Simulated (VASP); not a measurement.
# Ti2CN (R-3m) in VASP: further runs, part 2 of 2

VASP 6.6.1.

## (3) Single point, r2SCAN

This run uses another cell than the first one, of 10.23 Å³/atom.

Contents of POSCAR:

```
Ti2CN
1.0
    1.5335383368      0.8853898714      5.0207418204
   -1.5335383368      0.8853898714      5.0207418204
    0.0000000000     -1.7707797428      5.0207418204
Ti C N
2 1 1
Direct
    0.7492300000      0.7492300000      0.7492300000
    0.2507700000      0.2507700000      0.2507700000
    0.0000000000      0.0000000000      0.0000000000
    0.5000000000      0.5000000000      0.5000000000
```

Contents of INCAR.step1:

```
SYSTEM = Ti2CN
PREC     = Accurate       ! precision mode
ENCUT    = 520            ! plane-wave cutoff, eV
ISMEAR   = -1             ! smearing method
SIGMA    = 0.1            ! smearing width, eV
LREAL    = .False.        ! projectors in reciprocal space
LASPH    = .True.         ! aspherical terms in the spheres
NELM     = 80             ! most SCF steps
NBANDS   = 24             ! bands
GGA      = PE             ! functional
ALGO     = Normal         ! electronic algorithm
EDIFF    = 1E-4           ! SCF threshold, eV
LWAVE    = .True.         ! write WAVECAR
LCHARG   = .False.        ! write CHGCAR
```

Contents of INCAR.step2:

```
SYSTEM = Ti2CN
PREC     = Accurate       ! precision mode
ENCUT    = 520            ! plane-wave cutoff, eV
EDIFF    = 1E-6           ! SCF threshold, eV
ISMEAR   = -1             ! smearing method
SIGMA    = 0.1            ! smearing width, eV
LREAL    = .False.        ! projectors in reciprocal space
LASPH    = .True.         ! aspherical terms in the spheres
NELM     = 80             ! most SCF steps
ALGO     = Normal         ! electronic algorithm
ISIF     = 2              ! what is computed and relaxed
LWAVE    = .False.        ! write WAVECAR
LCHARG   = .False.        ! write CHGCAR
METAGGA  = R2SCAN         ! meta-GGA
LMIXTAU  = .True.       
NBANDS   = 24             ! bands
ISTART   = 1
```

Contents of KPOINTS:

```
regular mesh
0
Gamma
  9 9 9
  0 0 0
```

Potentials or basis: VASP PAW PBE potentials, release 64 (Ti_sv, C, N).

Run with:

```sh
$ cat potpaw_PBE.64/Ti_sv/POTCAR potpaw_PBE.64/C/POTCAR potpaw_PBE.64/N/POTCAR > POTCAR
$ cp INCAR.step1 INCAR
$ mpirun -np 1 vasp_std > vasp.out
$ cp INCAR.step2 INCAR
$ mpirun -np 1 vasp_std > vasp.out
```

OUTCAR:

```text
SYSTEM = Ti2CN
   PREC = Accurate
   ENCUT = 520
   EDIFF = 1E-6
   ISMEAR = -1
   LREAL = .False.
   LASPH = .True.
   NELM = 80
   ISIF = 2
   METAGGA = R2SCAN
   ISTART = 1

 ion  position               nearest neighbor table
   1  0.749  0.749  0.749-   3 2.16   3 2.16   3 2.16   4 2.18   4 2.18   4 2.18
   2  0.251  0.251  0.251-   3 2.16   3 2.16   3 2.16   4 2.18   4 2.18   4 2.18
   3  0.000  0.000  0.000-   1 2.16   1 2.16   2 2.16   2 2.16   1 2.16   2 2.16
   4  0.500  0.500  0.500-   2 2.18   2 2.18   1 2.18   1 2.18   2 2.18   1 2.18

  LATTYP: Found a trigonal (rhomboedric) cell.
 ALAT       =     5.3238617076
 COS(alpha) =     0.8340541090

  Lattice vectors:

 A1 = (   1.5335383368,   0.8853898714,   5.0207418204)
 A2 = (  -1.5335383368,   0.8853898714,   5.0207418204)
 A3 = (   0.0000000000,  -1.7707797428,   5.0207418204)

Analysis of symmetry for initial positions (statically):
=====================================================================
 Subroutine PRICEL returns:
 Original cell was already a primitive cell.

 Routine SETGRP: Setting up the symmetry group for a
 trigonal (rhombohedral) supercell.

 Subroutine GETGRP returns: Found 12 space group operations
 (whereof 12 operations were pure point group operations)
 out of a pool of 12 trial point group operations.

The static configuration has the point symmetry D_3d.

Analysis of symmetry for dynamics (positions and initial velocities):
=====================================================================
 Subroutine PRICEL returns:
 Original cell was already a primitive cell.

 Routine SETGRP: Setting up the symmetry group for a
 trigonal (rhombohedral) supercell.

 Subroutine GETGRP returns: Found 12 space group operations
 (whereof 12 operations were pure point group operations)
 out of a pool of 12 trial point group operations.

The dynamic configuration has the point symmetry D_3d.

 Subroutine INISYM returns: Found 12 space group operations
 (whereof 12 operations are pure point group operations),
 and found     1 'primitive' translations

----------------------------------------------------------------------------------------

                                     Primitive cell

  volume of cell :      40.9024

  direct lattice vectors                    reciprocal lattice vectors
     1.533538337  0.885389871  5.020741820     0.326043365  0.188240991  0.066391252
    -1.533538337  0.885389871  5.020741820    -0.326043365  0.188240991  0.066391252
     0.000000000 -1.770779743  5.020741820     0.000000000 -0.376481982  0.066391252

  length of vectors
     5.323861708  5.323861708  5.323862256     0.382291440  0.382291440  0.382291094

  position of ions in fractional coordinates (direct lattice)
     0.749230000  0.749230000  0.749230000
     0.250770000  0.250770000  0.250770000
     0.000000000  0.000000000  0.000000000
     0.500000000  0.500000000  0.500000000

  ion indices of the primitive-cell ions
   primitive index   ion index
                 1           1
                 2           2
                 3           3
                 4           4

----------------------------------------------------------------------------------------

 KPOINTS: regular mesh

Automatic generation of k-mesh.
 Grid dimensions read from file:
 generate k-points for:    9    9    9

 Generating k-lattice:

  Cartesian coordinates                     Fractional coordinates (reciprocal lattice)
     0.036227041  0.020915666  0.007376806     0.111111111  0.000000000  0.000000000
    -0.036227041  0.020915666  0.007376806     0.000000000  0.111111111  0.000000000
     0.000000000 -0.041831331  0.007376806     0.000000000  0.000000000  0.111111111

  Length of vectors
     0.042476827  0.042476827  0.042476788

  Shift w.r.t. Gamma in fractional coordinates (k-lattice)
     0.000000000  0.000000000  0.000000000

 Subroutine IBZKPT returns following result:
 ===========================================

 Found     85 irreducible k-points:

 Following reciprocal coordinates:
            Coordinates               Weight
  0.000000  0.000000  0.000000      1.000000
  0.111111 -0.000000  0.000000      6.000000
  0.222222 -0.000000  0.000000      6.000000
  0.333333  0.000000 -0.000000      6.000000
  0.444444 -0.000000  0.000000      6.000000
  0.111111  0.111111  0.000000      6.000000
[... 16 lines left out ...]
 -0.333333  0.333333  0.000000      6.000000
  0.444444  0.444444  0.000000      6.000000
 [... further k-points ...]
   k-points           NKPTS =     85   k-points in BZ     NKDIM =     85   number of bands    NBANDS=     24
   number of dos      NEDOS =    301   number of ions     NIONS =      4
   total plane-waves  NPLWV =  64000
   dimension x,y,z NGX =    40 NGY =   40 NGZ =   40
   dimension x,y,z NGXF=    80 NGYF=   80 NGZF=   80
   ions per type =               2   1   1
   NGX,Y,Z   is equivalent  to a cutoff of  12.49, 12.49, 12.49 a.u.
   NGXF,Y,Z  is equivalent  to a cutoff of  24.98, 24.98, 24.98 a.u.
 SYSTEM =  Ti2CN
   PREC   = accura    normal or accurate (medium, high low for compatibility)
   ISTART =      1    job   : 0-new  1-cont  2-samecut
   ICHARG =      0    charge: 1-file 2-atom 10-const
   ISPIN  =      1    spin polarized calculation?
   LNONCOLLINEAR =      F non collinear calculations
   LSORBIT =      F    spin-orbit coupling
   LASPH  =      T    aspherical Exc in radial PAW
   ENCUT  =  520.0 eV  38.22 Ry    6.18 a.u.   9.90  9.90  9.90*2*pi/ulx,y,z
   NELM   =     80;   NELMIN=  2; NELMDL=  0     # of ELM steps
   EDIFF  = 0.1E-05   stopping-criterion for ELM
   LREAL  =      F    real-space projection
   EDIFFG = 0.1E-04   stopping-criterion for IOM
   NSW    =      0    number of steps for IOM
   IBRION =     -1    ionic relax: 0-MD 1-quasi-New 2-CG
   NFREE  =      0    steps in history (QN), initial steepest desc. (CG)
   ISIF   =      2    stress and relaxation
   ISYM   =      2    0-nonsym 1-usesym 2-fastsym
   POTIM  = 0.5000    time-step for ionic-motion
   TEBEG  =    0.0;   TEEND  =   0.0 temperature during run
   PSTRESS=    0.0 pullay stress
   NELECT =      33.0000    total number of electrons
   NUPDOWN=      -1.0000    fix difference up-down
   EMIN   =  10.00;   EMAX   =-10.00  energy-range for DOS
   EFERMI =   0.00;   METHOD = LEGACY
   ISMEAR =    -1;   SIGMA  =   0.10  broadening in eV -4-tet -1-fermi 0-gaus
   EFERMI_NEDOS =   21; number of points for ismear=-14 and -15
   IALGO  =     38    algorithm
   IMIX   =      4    mixing-type and parameters
     AMIX     =   0.40;   BMIX     =  1.00
     AMIX_MAG =   1.60;   BMIX_MAG =  1.00
  volume/ion in A,a.u.               =      10.23        69.01
  Fermi-wavevector in a.u.,A,eV,Ry     =   1.524041  2.880020 31.602273  2.322702
  Thomas-Fermi vector in A             =   2.632402
   LORBIT       =      0    0 simple, 1 ext, 2 COOP (PROOUT), +10 PAW based schemes
   METAGGA = R2SCAN    functional components
   LHFCALC =     F    Hartree Fock is set to
   AEXX    =    0.0000 exact exchange contribution
   IVDW    =     0    specifies the selected vdW correction
   LEPSILON=     F    determine dielectric tensor
   LRPA    =     F    only Hartree local field effects (RPA)
 non-spin polarized calculation
  energy-cutoff  :      520.00
  volume of cell :       40.90
 maximum number of plane-waves:      1113
   NGX = 19   NGY = 19   NGZ = 19

 number of electron      33.0000002 magnetization

 Free energy of the ion-electron system (eV)
  ---------------------------------------------------
  ext. energy  EPLUGINS =         0.00000000
  ---------------------------------------------------
  free energy    TOTEN  =       -51.00994295 eV

  energy without entropy =      -50.96494410  energy(sigma->0) =      -50.98744353

 E-fermi :  10.2643     XC(G=0): -13.5006

 val. band max:       10.2623936699   @ k =   0.4444  -0.0000   0.0000
 cond. band min:      10.2783330188   @ k =  -0.2222  -0.3333   0.1111
 fundamental gap:      0.0159393489
 Fermi energy:        10.2642716199

 k-point     1 :       0.0000    0.0000    0.0000
  band No.  band energies     occupation
      1     -49.7674      2.00000
      2     -49.6960      2.00000
      3     -25.2426      2.00000
      4     -24.7846      2.00000
      5     -24.7846      2.00000
      6     -24.7441      2.00000
[... 637 lines left out ...]
     23      13.1560      0.00000
     24      14.4968      0.00000

 [... further k-points ...]

------------------------ aborting loop because EDIFF is reached ----------------------------------------

  FORCE on cell =-STRESS in cart. coord.  units (eV):
  Direction    XX          YY          ZZ          XY          YZ          ZX
  --------------------------------------------------------------------------------------
  -------------------------------------------------------------------------------------
  Total       -2.5727903     -2.5727967     -2.4676595      0.0000000     -0.0000000      0.0000000
  in kB     -100.7782129   -100.7784633    -96.6601573      0.0000000     -0.0000000      0.0000000
  external PRESSURE =     -99.4056111 kB  Pullay stress =       0.0000000 kB

 VOLUME and BASIS-vectors are now :
 -----------------------------------------------------------------------------
  energy-cutoff  :      520.00
  volume of cell :       40.90
      direct lattice vectors                 reciprocal lattice vectors
     1.533538337  0.885389871  5.020741820     0.326043365  0.188240991  0.066391252
    -1.533538337  0.885389871  5.020741820    -0.326043365  0.188240991  0.066391252
     0.000000000 -1.770779743  5.020741820     0.000000000 -0.376481982  0.066391252

 POSITION                                       TOTAL-FORCE (eV/Angst)
 -----------------------------------------------------------------------------------
      0.00000      0.00000     11.28507         0.000000      0.000000     -0.097208
      0.00000      0.00000      3.77715         0.000000     -0.000000      0.097208
      0.00000      0.00000      0.00000         0.000000      0.000000      0.000000
      0.00000      0.00000      7.53111         0.000000      0.000000      0.000000
 -----------------------------------------------------------------------------------
    total drift:                                0.000000      0.000000     -0.000000

  FREE ENERGIE OF THE ION-ELECTRON SYSTEM (eV)
  ---------------------------------------------------
  free  energy   TOTEN  =       -51.0099429527 eV

  energy  without entropy=      -50.9649441023  energy(sigma->0) =      -50.98744353
```

Run time: 14 min. Hardware: 1 thread of Intel Xeon 8259CL, shared host; peak memory 0.31 GiB.

Results:

| Item | Value |
| --- | --- |
| Free energy | -51.0099 eV |
| Pressure | -9.9 GPa |
| Largest force | 0.097 eV/Å |
| Band gap on the k mesh | zero (an odd number of electrons rules out a gap without spin polarisation) |

Forces in eV/Å, atoms in the order of the input:
```
Ti   0.000  0.000 -0.097
Ti   0.000  0.000  0.097
C    0.000  0.000  0.000
N    0.000  0.000  0.000
```

Levels at points of the mesh, in eV from the Fermi level:
| k point | band 13 | band 14 | band 15 | band 16 | band 17 | band 18 | band 19 | band 20 |
| --- | --- | --- | --- | --- | --- | --- | --- | --- |
| (0.00, 0.00, 0.00) | -4.67 | -0.68 | -0.48 | -0.48 | -0.12 | -0.10 | -0.10 | 0.84 |

Caveat: the cell stands under tension; the PAW data sets were made with another functional, which shifts forces and pressure a little.

## (4) Single point, r2SCAN

This run uses another cell than the first one, of 10.42 Å³/atom.

Contents of POSCAR:

```
Ti2CN
1.0
    1.5433063603      0.8910294494      5.0527219299
   -1.5433063603      0.8910294494      5.0527219299
    0.0000000000     -1.7820588988      5.0527219299
Ti C N
2 1 1
Direct
    0.7492300000      0.7492300000      0.7492300000
    0.2507700000      0.2507700000      0.2507700000
    0.0000000000      0.0000000000      0.0000000000
    0.5000000000      0.5000000000      0.5000000000
```

Contents of INCAR.step1:

```
SYSTEM = Ti2CN
  PREC = Accurate
  ENCUT = 520
  ISMEAR = -1
  SIGMA = 0.1
  LREAL = .FALSE.
  LASPH = .TRUE.
  NELM = 80
  NBANDS = 24
  GGA = PE
  ALGO = Normal
  EDIFF = 1E-4
  LWAVE = .TRUE.
  LCHARG = .FALSE.
```

Contents of INCAR.step2:

```
SYSTEM = Ti2CN
  PREC = Accurate
  ENCUT = 520
  EDIFF = 1E-6
  ISMEAR = -1
  SIGMA = 0.1
  LREAL = .FALSE.
  LASPH = .TRUE.
  NELM = 80
  ALGO = Normal
  ISIF = 2
  LWAVE = .FALSE.
  LCHARG = .FALSE.
  METAGGA = R2SCAN
  LMIXTAU = .TRUE.
  NBANDS = 24
  ISTART = 1
```

Contents of KPOINTS:

```
regular mesh
0
G
  9 9 9
  0 0 0
```

Run with:

```sh
$ cat potpaw_PBE.64/Ti_sv/POTCAR potpaw_PBE.64/C/POTCAR potpaw_PBE.64/N/POTCAR > POTCAR
$ cp INCAR.step1 INCAR
$ mpirun -np 1 vasp_std > vasp.out
$ cp INCAR.step2 INCAR
$ mpirun -np 1 vasp_std > vasp.out
```

It took 16 min on 1 thread of Intel Xeon 8259CL, shared host; peak memory 0.31 GiB.

Results (log left out):

```
Free energy            : -50.9513 eV
Pressure               : -14.3 GPa
Largest force          : 0.128 eV/Å
Band gap on the k mesh : zero (an odd number of electrons rules out a gap without spin polarisation)
```

Forces on the atoms (eV/Å):
```
Ti   0.000  0.000 -0.128
Ti   0.000  0.000  0.128
C    0.000  0.000  0.000
N    0.000  0.000  0.000
```

Stress tensor (GPa, compression positive):
```
-14.42   0.00   0.00
  0.00 -14.42   0.00
  0.00   0.00 -14.05
```

Levels at points of the mesh, in eV from the Fermi level:
```tsv
k point	band 14	band 15	band 16	band 17	band 18	band 19
(0.00, 0.00, 0.00)	-0.67	-0.47	-0.47	-0.11	-0.09	-0.09
```

Caveat: the cell stands under tension; the PAW data sets were made with another functional, which shifts forces and pressure a little.

## (5) Overview

```tsv
cell	gap on the mesh (eV)	pressure (GPa)	largest force (eV/Å)
a = 5.290 Å, angles 33.5°, 4 atoms	none	-5.1	0.06
a = 5.324 Å, angles 33.5°, 4 atoms	none	-9.9	0.10
a = 5.358 Å, angles 33.5°, 4 atoms	none	-14.3	0.13
```

Alike in all rows: task single point; level r2SCAN; potentials or basis VASP PAW PBE potentials, release 64 (Ti_sv, C, N); no spin polarisation; k mesh 9 × 9 × 9; cutoff (eV) 520; smearing fermi-dirac 0.1 eV.

Caveats: the cell stands under tension; the PAW data sets were made with another functional, which shifts forces and pressure a little.

Absolute energies hang on the potentials; compare differences alone.
